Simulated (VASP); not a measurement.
# NaLaMgTeO6 (P1) in VASP: a series of runs, part 2 of 3

VASP 6.6.1. Earlier steps stand in the parts before.

**3. Single point, PBEsol**

INCAR

```
PREC     = Accurate       # precision mode
ENCUT    = 520            # plane-wave cutoff, eV
EDIFF    = 1E-6           # SCF threshold, eV
ISMEAR   = -1             # smearing method
SIGMA    = 0.05           # smearing width, eV
LREAL    = Auto         
LASPH    = True           # aspherical terms in the spheres
NELM     = 100            # most SCF steps
ALGO     = Normal         # electronic algorithm
ISIF     = 2              # what is computed and relaxed
LWAVE    = False          # write WAVECAR
LCHARG   = False          # write CHGCAR
GGA      = PS             # functional
NBANDS   = 78             # bands
```

KPOINTS

```
Automatic mesh
0
Gamma
  2 2 1
```

POSCAR

```
NaLaMgTeO6
1.0
    1.6263440000      2.8538620000      4.6749780000
    1.6263440000     -2.8538620000      4.6749780000
    9.8839480000      0.0000000000      0.0000000000
Na La Mg Te O
2 2 2 2 12
Direct
    0.3063546637      0.4397878850      0.8707973315
    0.8615959638      0.9497922396      0.4009692953
    0.1520799997      0.1239426896      0.6209150590
    0.6342665433      0.6522421847      0.1073755395
   -0.0026299687      0.0044481591      1.0088421142
    0.5206928092      0.4898574009      0.4971391724
    0.2599189565      0.2320619683      0.2526287851
    0.7235316552      0.7401757676      0.7558222904
    0.4307250016      0.8840405438      0.3780512548
    0.5874266836      0.0850898502      0.1061880101
    0.0822139226      0.5879496589      0.1192017077
    0.9406979117      0.3320139599      0.4080588732
    0.0974353645      0.0833141491      0.1769575389
    0.4568086713      0.3852915482      0.3102257681
    0.8999285261      0.3928262205      0.8794093286
    0.0432246028      0.6183400078      0.6006575879
    0.5854484401      0.0987045121      0.6168012975
    0.3973299015      0.8844943124      0.8951496791
    0.5423301520      0.6347662964      0.6659015460
    0.9125657777      0.8845335883      0.8266937694
```

Potentials or basis: VASP PAW PBE potentials, release 64 (Na_pv, La, Mg, Te, O).

On the command line:

```console
> cat potpaw_PBE.64/Na_pv/POTCAR potpaw_PBE.64/La/POTCAR potpaw_PBE.64/Mg/POTCAR potpaw_PBE.64/Te/POTCAR potpaw_PBE.64/O/POTCAR > POTCAR
> mpirun -np 1 vasp_std > vasp.out
```

OUTCAR:

```text
PREC = Accurate
   ENCUT = 520
   EDIFF = 1E-6
   ISMEAR = -1
   LREAL = Auto
   LASPH = True
   NELM = 100
   ISIF = 2
   GGA = PS

 ion  position               nearest neighbor table
   1  0.306  0.440  0.871-
   2  0.862  0.950  0.401-  17 2.35  16 2.37   6 2.97   7 3.22
   3  0.152  0.124  0.621-  17 2.40  12 2.43  16 2.53  20 2.57  19 2.57   9 2.77   8 3.30   6 3.43
                             7 3.44   8 3.51   6 3.52   6 3.53   5 3.62
   4  0.634  0.652  0.107-  10 2.35  11 2.43  14 2.45  18 2.50  15 2.70   8 3.29   5 3.35   7 3.39
                             5 3.44   5 3.49   7 3.60   6 3.64
   5  0.997  0.004  0.009-  18 2.09  15 2.10  10 2.12  13 2.13  11 2.18  20 2.34   4 3.35   4 3.44
                             4 3.49   3 3.62
   6  0.521  0.490  0.497-   9 2.10  12 2.10  17 2.11  19 2.12  14 2.27  16 2.42   2 2.97   3 3.43
                             3 3.52   3 3.53   4 3.64
   7  0.260  0.232  0.253-  13 1.92   9 1.95  12 1.97  10 1.97  14 2.00  11 2.02   2 3.22   4 3.39
                             3 3.44   4 3.60
   8  0.724  0.740  0.756-  19 1.92  18 1.92  15 1.94  16 1.98  20 2.00  17 2.03   4 3.29   3 3.30
                             3 3.51
   9  0.431  0.884  0.378-   7 1.95   6 2.10   3 2.77
  10  0.587  0.085  0.106-   7 1.97   5 2.12   4 2.35
  11  0.082  0.588  0.119-   7 2.02   5 2.18   4 2.43
  12  0.941  0.332  0.408-   7 1.97   6 2.10   3 2.43
  13  0.097  0.083  0.177-   7 1.92   5 2.13
  14  0.457  0.385  0.310-   7 2.00   6 2.27   4 2.45
  15  0.900  0.393  0.879-   8 1.94   5 2.10   4 2.70
  16  0.043  0.618  0.601-   8 1.98   2 2.37   6 2.42   3 2.53
  17  0.585  0.099  0.617-   8 2.03   6 2.11   2 2.35   3 2.40
  18  0.397  0.884  0.895-   8 1.92   5 2.09   4 2.50
  19  0.542  0.635  0.666-   8 1.92   6 2.12   3 2.57
  20  0.913  0.885  0.827-   8 2.00   5 2.34   3 2.57

  LATTYP: Found a base centered monoclinic cell.
 ALAT       =     9.8995785985
 B/A-ratio  =     0.5765623196
 C/A-ratio  =     0.9984210845
 COS(beta)  =    -0.3285683292

  Lattice vectors:

 A1 = (  -1.6263440000,  -2.8538620000,  -4.6749780000)
[... 169 lines left out ...]
   GGA     = PS    functional components
   LHFCALC =     F    Hartree Fock is set to
   AEXX    =    0.0000 exact exchange contribution
   IVDW    =     0    specifies the selected vdW correction
   LEPSILON=     F    determine dielectric tensor
   LRPA    =     F    only Hartree local field effects (RPA)
 non-spin polarized calculation
  energy-cutoff  :      520.00
  volume of cell :      263.74
 maximum number of plane-waves:      7130
   NGX = 21   NGY = 21   NGZ = 37

 number of electron     123.9999999 magnetization

 Free energy of the ion-electron system (eV)
  ---------------------------------------------------
  ext. energy  EPLUGINS =         0.00000000
  ---------------------------------------------------
  free energy    TOTEN  =      -129.85699564 eV

  energy without entropy =     -129.85699564  energy(sigma->0) =     -129.85699564

 E-fermi :   5.0603     XC(G=0): -10.4712

 val. band max:        3.9928984680   @ k =   0.5000   0.5000   0.0000
 cond. band min:       6.0834769932   @ k =   0.0000   0.0000   0.0000
 fundamental gap:      2.0905785252
 Fermi energy:         5.0602795505

 k-point     1 :       0.0000    0.0000    0.0000
  band No.  band energies     occupation
      1     -26.3273      2.00000
      2     -26.2913      2.00000
      3     -17.1523      2.00000
      4     -17.1243      2.00000
      5     -17.1150      2.00000
      6     -16.6467      2.00000
[... 297 lines left out ...]
     73       8.6713      0.00000
     74       8.6987      0.00000
 [bands above 74 left out]

------------------------ aborting loop because EDIFF is reached ----------------------------------------

  FORCE on cell =-STRESS in cart. coord.  units (eV):
  Direction    XX          YY          ZZ          XY          YZ          ZX
  --------------------------------------------------------------------------------------
  -------------------------------------------------------------------------------------
  Total      -12.3862236    -11.3740277    -14.8301091     -0.9429173      0.5494757      1.8586873
  in kB      -75.2448031    -69.0958363    -90.0911108     -5.7281079      3.3379978     11.2912996
  external PRESSURE =     -78.1439168 kB  Pullay stress =       0.0000000 kB

 VOLUME and BASIS-vectors are now :
 -----------------------------------------------------------------------------
  energy-cutoff  :      520.00
  volume of cell :      263.74
      direct lattice vectors                 reciprocal lattice vectors
     1.626344000  2.853862000  4.674978000     0.000000000  0.175201184  0.106952375
     1.626344000 -2.853862000  4.674978000     0.000000000 -0.175201184  0.106952375
     9.883948000  0.000000000  0.000000000     0.101174146  0.000000000 -0.035196736

 POSITION                                       TOTAL-FORCE (eV/Angst)
 -----------------------------------------------------------------------------------
      9.82040     -0.38080      3.48820         0.073484      0.333598     -0.080079
      6.90910     -0.25170      8.46820        -0.533986      0.282206     -0.401303
      6.58600      0.08030      1.29040         0.043716     -0.267301     -0.622666
      3.15360     -0.05130      6.01440         0.861051      0.136504     -0.486292
      1.71670      2.83366      4.68348         0.029286     -0.153347     -0.415254
      6.55720      0.08800      4.72430        -0.150791     -0.458257      0.153052
[... 12 lines left out ...]
      8.49610     -0.26380      5.50290         0.146186      0.046384     -0.634203
     11.09370      0.08000      8.40140        -0.054979     -0.160981     -0.474842
 -----------------------------------------------------------------------------------
    total drift:                               -0.002511      0.003548      0.008283

  FREE ENERGIE OF THE ION-ELECTRON SYSTEM (eV)
  ---------------------------------------------------
  free  energy   TOTEN  =      -129.8569956373 eV

  energy  without entropy=     -129.8569956359  energy(sigma->0) =     -129.85699564
```

OSZICAR:

```text
N       E                     dE             d eps       ncg     rms          rms(c)
DAV:   1     0.176327615267E+04    0.17633E+04   -0.51511E+04   696   0.213E+03
DAV:   2     0.376061272133E+03   -0.13872E+04   -0.12614E+04   656   0.582E+02
DAV:   3    -0.498538842521E+02   -0.42592E+03   -0.36592E+03   788   0.258E+02
DAV:   4    -0.141979452696E+03   -0.92126E+02   -0.87905E+02   954   0.108E+02
DAV:   5    -0.147579360066E+03   -0.55999E+01   -0.55673E+01  1064   0.306E+01    0.339E+01
DAV:   6    -0.129748457660E+03    0.17831E+02   -0.10378E+02   984   0.391E+01    0.228E+01
DAV:   7    -0.130036449948E+03   -0.28799E+00   -0.96106E+00   984   0.148E+01    0.677E+00
DAV:   8    -0.129890548250E+03    0.14590E+00   -0.66511E-01  1120   0.431E+00    0.248E+00
DAV:   9    -0.129854932284E+03    0.35616E-01   -0.10666E-01  1016   0.177E+00    0.860E-01
DAV:  10    -0.129856297715E+03   -0.13654E-02   -0.22873E-02  1064   0.736E-01    0.244E-01
DAV:  11    -0.129856646714E+03   -0.34900E-03   -0.38447E-03  1088   0.322E-01    0.141E-01
DAV:  12    -0.129856879227E+03   -0.23251E-03   -0.92544E-04   976   0.145E-01    0.790E-02
DAV:  13    -0.129856962944E+03   -0.83716E-04   -0.31158E-04  1152   0.797E-02    0.368E-02
DAV:  14    -0.129856989090E+03   -0.26146E-04   -0.10068E-04  1088   0.428E-02    0.168E-02
DAV:  15    -0.129856993148E+03   -0.40576E-05   -0.21138E-05  1176   0.199E-02    0.974E-03
DAV:  16    -0.129856995331E+03   -0.21832E-05   -0.10168E-05   928   0.129E-02    0.449E-03
DAV:  17    -0.129856995637E+03   -0.30607E-06   -0.23927E-06   632   0.795E-03
   1 F= -.12985700E+03 E0= -.12985700E+03  d E =-.143304E-08
```

Run time: 2 min. Hardware: 1 thread of Intel Xeon 6975P-C (Granite Rapids), shared host; peak memory 0.4 GiB.

What came out:

```yaml
Free_energy: -129.8570 eV
Pressure: -7.8 GPa
Largest_force: 3.647 eV/Å
Band_gap_on_the_k_mesh: 2.09 eV, indirect (least direct gap 2.10 eV)
```

Forces on the atoms (eV/Å):
```
Na   0.073  0.334 -0.080
Na  -0.534  0.282 -0.401
La   0.044 -0.267 -0.623
La   0.861  0.137 -0.486
Mg   0.029 -0.153 -0.415
Mg  -0.151 -0.458  0.153
Te  -0.307 -0.076  1.169
Te  -1.368  0.609  3.325
O    0.399 -0.335 -0.049
O   -0.265 -0.315  0.428
O    0.235  0.591 -0.172
O    0.160  0.174  0.267
O   -0.690  0.003 -0.191
O    0.166 -0.428 -0.672
O    0.206 -0.462 -0.369
O    0.396  0.644 -0.160
O    0.386 -0.401 -0.382
O    0.269  0.237 -0.231
O    0.146  0.046 -0.634
O   -0.055 -0.161 -0.475
```

Levels at points of the mesh, in eV from the valence-band top:
| k point | band 58 | band 59 | band 60 | band 61 | band 62 | band 63 | band 64 | band 65 | band 66 | band 67 |
| --- | --- | --- | --- | --- | --- | --- | --- | --- | --- | --- |
| (0.00, 0.00, 0.00) | -0.41 | -0.33 | -0.23 | -0.08 | -0.01 | 2.09 | 3.16 | 4.48 | 4.58 | 4.60 |
| (0.50, 0.00, 0.00) | -0.55 | -0.43 | -0.35 | -0.16 | -0.09 | 3.41 | 3.53 | 4.54 | 4.57 | 4.60 |
| (0.00, 0.50, 0.00) | -0.66 | -0.46 | -0.42 | -0.28 | -0.20 | 3.48 | 3.57 | 4.56 | 4.57 | 4.59 |
| (0.50, 0.50, 0.00) | -0.56 | -0.36 | -0.21 | -0.10 | 0.00 | 3.18 | 3.39 | 4.52 | 4.55 | 4.60 |

Caveat: the k mesh is coarse (spacing up to 0.67 Å⁻¹), so the values aren't converged; the PAW data sets were made with another functional, which shifts forces and pressure a little; spin-orbit coupling is left out, which moves the levels of the heavy elements; an odd mesh through Γ misses points on the zone boundary, where band edges often lie.

**4. Single point, PBEsol**

INCAR

```
ALGO = Normal
EDIFF = 1E-6
ENCUT = 520
GGA = PS
ISIF = 2
ISMEAR = -1
LASPH = True
LCHARG = True
LELF = True
LREAL = Auto
LVHAR = True
LWAVE = False
NBANDS = 78
NELM = 100
PREC = Accurate
SIGMA = 0.05
```

KPOINTS

```
k-points
0
Gamma
  2 2 1
```

POSCAR

```
NaLaMgTeO6
1.0
    1.6263440000      2.8538620000      4.6749780000
    1.6263440000     -2.8538620000      4.6749780000
    9.8839480000      0.0000000000      0.0000000000
Na La Mg Te O
2 2 2 2 12
Direct
    0.3027647588      0.4329392381      0.8750948729
    0.8558832578      0.9467776318      0.3907702953
    0.1518763516      0.1155045859      0.6250687091
    0.6349566843      0.6478514914      0.1088747756
   -0.0275846140      0.0278840807      1.0123498185
    0.5241801408      0.4848299550      0.4939324331
    0.2628511639      0.2372367509      0.2500807390
    0.7319864755      0.7509082033      0.7500143805
    0.4326029597      0.8886866806      0.3848187507
    0.5826608570      0.1430110071      0.0910271804
    0.0736962607      0.5764886172      0.1292778680
    0.9437932145      0.3233357431      0.4061243971
    0.1397580860      0.0501251605      0.1578402194
    0.4297005392      0.3918220433      0.3246599109
    0.8865352220      0.3811498880      0.8713732536
    0.0546083637      0.6113626847      0.6009645115
    0.5728666617      0.1101953763      0.6233345373
    0.3944301307      0.8859395309      0.8919794482
    0.5249479067      0.6220093624      0.6765669879
    0.8914961037      0.8581377983      0.8508131974
```

On the command line:

```console
> cat potpaw_PBE.64/Na_pv/POTCAR potpaw_PBE.64/La/POTCAR potpaw_PBE.64/Mg/POTCAR potpaw_PBE.64/Te/POTCAR potpaw_PBE.64/O/POTCAR > POTCAR
> mpirun -np 1 vasp_std > vasp.out
```

It took 2.1 min on 1 thread of Intel Xeon 6975P-C (Granite Rapids), shared host; peak memory 0.4 GiB.

The run converged. Its results:

| Property | Result |
| --- | --- |
| Free energy | -129.7610 eV |
| Pressure | -9.1 GPa |
| Largest force | 1.923 eV/Å |
| Band gap on the k mesh | 1.97 eV, direct |

Forces on the atoms (eV/Å):
```
Na   0.151  0.473 -0.028
Na  -0.284  0.365 -0.306
La   0.356 -0.230 -0.537
La  -0.386 -0.867 -0.367
Mg  -0.790  0.924  0.195
Mg   0.247 -0.670  0.195
Te  -0.128  0.992 -0.308
Te  -0.558  0.548 -1.757
O   -0.503 -0.332  0.375
O    0.904 -0.304 -0.911
O   -0.262 -0.648  0.122
O   -0.102  0.039 -0.136
O    1.373 -0.268  0.615
O   -0.146 -0.030  0.174
O    0.013 -0.666  0.590
O    0.244 -0.309  0.012
O   -0.087  0.407 -0.044
O    0.209  0.519 -0.050
O   -0.161 -0.032  1.296
O   -0.089  0.090  0.868
```

Stress tensor (GPa, compression positive):
```
-10.71   0.38   0.84
  0.38  -7.68   0.62
  0.84   0.62  -8.76
```

Levels at points of the mesh, in eV from the valence-band top:
```tsv
k point	band 59	band 60	band 61	band 62	band 63	band 64	band 65	band 66
(0.00, 0.00, 0.00)	-0.37	-0.27	-0.19	0.00	1.97	3.17	4.20	4.21
(0.50, 0.00, 0.00)	-0.51	-0.37	-0.23	-0.08	3.15	3.55	4.23	4.24
(0.00, 0.50, 0.00)	-0.59	-0.45	-0.37	-0.14	3.26	3.56	4.19	4.23
(0.50, 0.50, 0.00)	-0.40	-0.32	-0.14	-0.04	3.02	3.38	4.20	4.22
```

Caveat: the k mesh is coarse (spacing up to 0.67 Å⁻¹), so the values aren't converged; the PAW data sets were made with another functional, which shifts forces and pressure a little; spin-orbit coupling is left out, which moves the levels of the heavy elements.

(Continued in part 3 of 3.)
